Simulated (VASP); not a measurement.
# Zr3Cu (Pm-3m) in VASP: single point with r2SCAN

Aim: the single point of Zr3Cu with r2SCAN.

Program: VASP 6.6.1. These are calculated values, not measurements. Logs are shortened: lines on timing, memory, paths and dates and some standing lists are left out, and cuts for length are marked.

## (1) The cell of the first run

The structure is cubic, space group Pm-3m (No. 221). The conventional cell has a = 4.303 Å, b = 4.303 Å, c = 4.303 Å, α = 90.00°, β = 90.00°, γ = 90.00°. Zr (site symmetry 4/mmm) has 8 Zr at 3.04 Å and 4 Cu at 3.04 Å within 4.0 Å. Cu (site symmetry m-3m) has 12 Zr at 3.04 Å within 4.0 Å.

## (2) Single point, r2SCAN

POSCAR reads:

```
Zr3Cu
1.0
    4.3026583682      0.0000000000      0.0000000000
    0.0000000000      4.3026583682      0.0000000000
    0.0000000000      0.0000000000      4.3026583682
Zr Cu
3 1
Direct
    0.5000000000      0.5000000000      0.0000000000
    0.5000000000      0.0000000000      0.5000000000
    0.0000000000      0.5000000000      0.5000000000
    0.0000000000      0.0000000000      0.0000000000
```

INCAR.step1 reads:

```
PREC = Accurate
ENCUT = 520
ISMEAR = -1
SIGMA = 0.1
LREAL = False
LASPH = True
NELM = 80
NBANDS = 32
GGA = PE
ALGO = Normal
EDIFF = 1E-4
LWAVE = True
LCHARG = False
```

INCAR.step2 reads:

```
PREC = Accurate
ENCUT = 520
EDIFF = 1E-6
ISMEAR = -1
SIGMA = 0.1
LREAL = False
LASPH = True
NELM = 80
ALGO = Normal
ISIF = 2
LWAVE = False
LCHARG = False
METAGGA = R2SCAN
LMIXTAU = True
NBANDS = 32
ISTART = 1
```

KPOINTS reads:

```
Automatic mesh
0
Gamma
  10 10 10
```

Potentials or basis: VASP PAW PBE potentials, release 64 (Zr_sv, Cu).

Run with:

```
cat potpaw_PBE.64/Zr_sv/POTCAR potpaw_PBE.64/Cu/POTCAR > POTCAR
cp INCAR.step1 INCAR
mpirun -np 1 vasp_std > vasp.out
cp INCAR.step2 INCAR
mpirun -np 1 vasp_std > vasp.out
```

OUTCAR:

```text
PREC = Accurate
   ENCUT = 520
   EDIFF = 1E-6
   ISMEAR = -1
   LREAL = False
   LASPH = True
   NELM = 80
   ISIF = 2
   METAGGA = R2SCAN
   ISTART = 1

 ion  position               nearest neighbor table
   1  0.500  0.500  0.000-   2 3.04   3 3.04   4 3.04   2 3.04   3 3.04   2 3.04   4 3.04   2 3.04
                             3 3.04   4 3.04   3 3.04   4 3.04
   2  0.500  0.000  0.500-   1 3.04   3 3.04   4 3.04   1 3.04   4 3.04   1 3.04   3 3.04   1 3.04
                             3 3.04   4 3.04   4 3.04   3 3.04
   3  0.000  0.500  0.500-   1 3.04   2 3.04   4 3.04   1 3.04   4 3.04   2 3.04   4 3.04   4 3.04
                             1 3.04   2 3.04   1 3.04   2 3.04
   4  0.000  0.000  0.000-   1 3.04   2 3.04   3 3.04   2 3.04   3 3.04   1 3.04   3 3.04   3 3.04
                             1 3.04   2 3.04   2 3.04   1 3.04

  LATTYP: Found a simple cubic cell.
 ALAT       =     4.3026583682

  Lattice vectors:

 A1 = (   4.3026583682,   0.0000000000,   0.0000000000)
 A2 = (   0.0000000000,   4.3026583682,   0.0000000000)
 A3 = (   0.0000000000,   0.0000000000,   4.3026583682)

Analysis of symmetry for initial positions (statically):
=====================================================================
 Subroutine PRICEL returns:
 Original cell was already a primitive cell.

 Routine SETGRP: Setting up the symmetry group for a
 simple cubic supercell.

 Subroutine GETGRP returns: Found 48 space group operations
 (whereof 48 operations were pure point group operations)
 out of a pool of 48 trial point group operations.

The static configuration has the point symmetry O_h .

Analysis of symmetry for dynamics (positions and initial velocities):
=====================================================================
 Subroutine PRICEL returns:
 Original cell was already a primitive cell.

 Routine SETGRP: Setting up the symmetry group for a
 simple cubic supercell.

 Subroutine GETGRP returns: Found 48 space group operations
 (whereof 48 operations were pure point group operations)
 out of a pool of 48 trial point group operations.

The dynamic configuration has the point symmetry O_h .

 Subroutine INISYM returns: Found 48 space group operations
 (whereof 48 operations are pure point group operations),
 and found     1 'primitive' translations

----------------------------------------------------------------------------------------

                                     Primitive cell

  volume of cell :      79.6546

  direct lattice vectors                    reciprocal lattice vectors
     4.302658368  0.000000000  0.000000000     0.232414455  0.000000000  0.000000000
     0.000000000  4.302658368  0.000000000     0.000000000  0.232414455  0.000000000
     0.000000000  0.000000000  4.302658368     0.000000000  0.000000000  0.232414455

  length of vectors
     4.302658368  4.302658368  4.302658368     0.232414455  0.232414455  0.232414455

  position of ions in fractional coordinates (direct lattice)
     0.500000000  0.500000000  0.000000000
     0.500000000  0.000000000  0.500000000
     0.000000000  0.500000000  0.500000000
     0.000000000  0.000000000  0.000000000

  ion indices of the primitive-cell ions
   primitive index   ion index
                 1           1
                 2           2
                 3           3
                 4           4

----------------------------------------------------------------------------------------

 KPOINTS: Automatic mesh

Automatic generation of k-mesh.
 Grid dimensions read from file:
 generate k-points for:   10   10   10

 Generating k-lattice:

  Cartesian coordinates                     Fractional coordinates (reciprocal lattice)
     0.023241446  0.000000000  0.000000000     0.100000000  0.000000000  0.000000000
     0.000000000  0.023241446  0.000000000     0.000000000  0.100000000  0.000000000
     0.000000000  0.000000000  0.023241446     0.000000000  0.000000000  0.100000000

  Length of vectors
     0.023241446  0.023241446  0.023241446

  Shift w.r.t. Gamma in fractional coordinates (k-lattice)
     0.000000000  0.000000000  0.000000000

 Subroutine IBZKPT returns following result:
 ===========================================

 Found     56 irreducible k-points:

 Following reciprocal coordinates:
            Coordinates               Weight
  0.000000  0.000000  0.000000      1.000000
  0.100000  0.000000  0.000000      6.000000
  0.200000  0.000000  0.000000      6.000000
  0.300000  0.000000  0.000000      6.000000
  0.400000  0.000000  0.000000      6.000000
  0.500000  0.000000  0.000000      3.000000
[... 16 lines left out ...]
  0.200000  0.100000  0.100000     24.000000
  0.300000  0.100000  0.100000     24.000000
 [... further k-points ...]
   k-points           NKPTS =     56   k-points in BZ     NKDIM =     56   number of bands    NBANDS=     32
   number of dos      NEDOS =    301   number of ions     NIONS =      4
   total plane-waves  NPLWV =  32768
   dimension x,y,z NGX =    32 NGY =   32 NGZ =   32
   dimension x,y,z NGXF=    64 NGYF=   64 NGZF=   64
   ions per type =               3   1
   NGX,Y,Z   is equivalent  to a cutoff of  12.36, 12.36, 12.36 a.u.
   NGXF,Y,Z  is equivalent  to a cutoff of  24.73, 24.73, 24.73 a.u.
 SYSTEM =  unknown system
   PREC   = accura    normal or accurate (medium, high low for compatibility)
   ISTART =      1    job   : 0-new  1-cont  2-samecut
   ICHARG =      0    charge: 1-file 2-atom 10-const
   ISPIN  =      1    spin polarized calculation?
   LNONCOLLINEAR =      F non collinear calculations
   LSORBIT =      F    spin-orbit coupling
   LASPH  =      T    aspherical Exc in radial PAW
   ENCUT  =  520.0 eV  38.22 Ry    6.18 a.u.   8.00  8.00  8.00*2*pi/ulx,y,z
   NELM   =     80;   NELMIN=  2; NELMDL=  0     # of ELM steps
   EDIFF  = 0.1E-05   stopping-criterion for ELM
   LREAL  =      F    real-space projection
   EDIFFG = 0.1E-04   stopping-criterion for IOM
   NSW    =      0    number of steps for IOM
   IBRION =     -1    ionic relax: 0-MD 1-quasi-New 2-CG
   NFREE  =      0    steps in history (QN), initial steepest desc. (CG)
   ISIF   =      2    stress and relaxation
   ISYM   =      2    0-nonsym 1-usesym 2-fastsym
   POTIM  = 0.5000    time-step for ionic-motion
   TEBEG  =    0.0;   TEEND  =   0.0 temperature during run
   PSTRESS=    0.0 pullay stress
   NELECT =      47.0000    total number of electrons
   NUPDOWN=      -1.0000    fix difference up-down
   EMIN   =  10.00;   EMAX   =-10.00  energy-range for DOS
   EFERMI =   0.00;   METHOD = LEGACY
   ISMEAR =    -1;   SIGMA  =   0.10  broadening in eV -4-tet -1-fermi 0-gaus
   EFERMI_NEDOS =   21; number of points for ismear=-14 and -15
   IALGO  =     38    algorithm
   IMIX   =      4    mixing-type and parameters
     AMIX     =   0.40;   BMIX     =  1.00
     AMIX_MAG =   1.60;   BMIX_MAG =  1.00
  volume/ion in A,a.u.               =      19.91       134.38
  Fermi-wavevector in a.u.,A,eV,Ry     =   1.373106  2.594793 25.652680  1.885419
  Thomas-Fermi vector in A             =   2.498652
   LORBIT       =      0    0 simple, 1 ext, 2 COOP (PROOUT), +10 PAW based schemes
   METAGGA = R2SCAN    functional components
   LHFCALC =     F    Hartree Fock is set to
   AEXX    =    0.0000 exact exchange contribution
   IVDW    =     0    specifies the selected vdW correction
   LEPSILON=     F    determine dielectric tensor
   LRPA    =     F    only Hartree local field effects (RPA)
 non-spin polarized calculation
  energy-cutoff  :      520.00
  volume of cell :       79.65
 maximum number of plane-waves:      2184
   NGX = 17   NGY = 17   NGZ = 17

 number of electron      47.0000003 magnetization

 Free energy of the ion-electron system (eV)
  ---------------------------------------------------
  ext. energy  EPLUGINS =         0.00000000
  ---------------------------------------------------
  free energy    TOTEN  =       -78.88376954 eV

  energy without entropy =      -78.72444764  energy(sigma->0) =      -78.80410859

 E-fermi :   8.7555     XC(G=0): -12.3669

 val. band max:        8.7547616540   @ k =   0.3000   0.3000   0.2000
 cond. band min:       8.7728871957   @ k =   0.4000   0.3000   0.3000
 fundamental gap:      0.0181255416
 Fermi energy:         8.7555481053

 k-point     1 :       0.0000    0.0000    0.0000
  band No.  band energies     occupation
      1     -41.4793      2.00000
      2     -41.2019      2.00000
      3     -41.2019      2.00000
      4     -19.2652      2.00000
      5     -19.2652      2.00000
      6     -19.2652      2.00000
[... 24 lines left out ...]
     31      13.9787      0.00000
     32      13.9787      0.00000

 k-point     2 :       0.1000    0.0000    0.0000
  band No.  band energies     occupation
      1     -41.4733      2.00000
      2     -41.2080      2.00000
      3     -41.2018      2.00000
      4     -19.2508      2.00000
      5     -19.2508      2.00000
      6     -19.2437      2.00000
[... 24 lines left out ...]
     31      13.7260      0.00000
     32      13.9774      0.00000

 k-point     3 :       0.2000    0.0000    0.0000
  band No.  band energies     occupation
      1     -41.4562      2.00000
      2     -41.2253      2.00000
      3     -41.2015      2.00000
      4     -19.2102      2.00000
      5     -19.2102      2.00000
      6     -19.1804      2.00000
[... 24 lines left out ...]
     31      13.0404      0.00000
     32      13.9344      0.00000

 k-point     4 :       0.3000    0.0000    0.0000
  band No.  band energies     occupation
      1     -41.4306      2.00000
      2     -41.2512      2.00000
      3     -41.2012      2.00000
      4     -19.1521      2.00000
      5     -19.1521      2.00000
      6     -19.0790      2.00000
[... 654 lines left out ...]
     31      13.5665      0.00000
     32      13.5665      0.00000

 k-point    23 :       0.2000    0.1000    0.1000
  band No.  band energies     occupation
      1     -41.4453      2.00000
      2     -41.2272      2.00000
      3     -41.2104      2.00000
      4     -19.2720      2.00000
      5     -19.1470      2.00000
      6     -19.0998      2.00000
[... 24 lines left out ...]
     31      13.3027      0.00000
     32      13.5864      0.00000

 k-point    24 :       0.3000    0.1000    0.1000
  band No.  band energies     occupation
      1     -41.4207      2.00000
      2     -41.2521      2.00000
      3     -41.2100      2.00000
      4     -19.2323      2.00000
      5     -19.0895      2.00000
      6     -19.0031      2.00000
[... 24 lines left out ...]
     31      13.1485      0.00000
     32      13.3055      0.00000

 [... further k-points ...]
[... 5 lines left out ...]
  --------------------------------------------------------------------------------------
  -------------------------------------------------------------------------------------
  Total        0.0412482      0.0412482      0.0412482      0.0000000      0.0000000      0.0000000
  in kB        0.8296688      0.8296688      0.8296688      0.0000000      0.0000000      0.0000000
  external PRESSURE =       0.8296688 kB  Pullay stress =       0.0000000 kB

 VOLUME and BASIS-vectors are now :
 -----------------------------------------------------------------------------
  energy-cutoff  :      520.00
  volume of cell :       79.65
      direct lattice vectors                 reciprocal lattice vectors
     4.302658368  0.000000000  0.000000000     0.232414455  0.000000000  0.000000000
     0.000000000  4.302658368  0.000000000     0.000000000  0.232414455  0.000000000
     0.000000000  0.000000000  4.302658368     0.000000000  0.000000000  0.232414455

 POSITION                                       TOTAL-FORCE (eV/Angst)
 -----------------------------------------------------------------------------------
      2.15133      2.15133      0.00000         0.000000      0.000000      0.000000
      2.15133      0.00000      2.15133         0.000000      0.000000      0.000000
      0.00000      2.15133      2.15133         0.000000      0.000000      0.000000
      0.00000      0.00000      0.00000         0.000000      0.000000      0.000000
 -----------------------------------------------------------------------------------
    total drift:                                0.000000     -0.000000     -0.000000

  FREE ENERGIE OF THE ION-ELECTRON SYSTEM (eV)
  ---------------------------------------------------
  free  energy   TOTEN  =       -78.8837695409 eV

  energy  without entropy=      -78.7244476445  energy(sigma->0) =      -78.80410859
```

Run time: 7.3 min. Hardware: 1 thread of Intel Xeon 8259CL, shared host; peak memory 0.27 GiB.

What came out:

- Free energy: -78.8838 eV
- Pressure: 0.1 GPa
- Band gap on the k mesh: zero (an odd number of electrons rules out a gap without spin polarisation)

Caveat: the PAW data sets were made with another functional, which shifts forces and pressure a little.
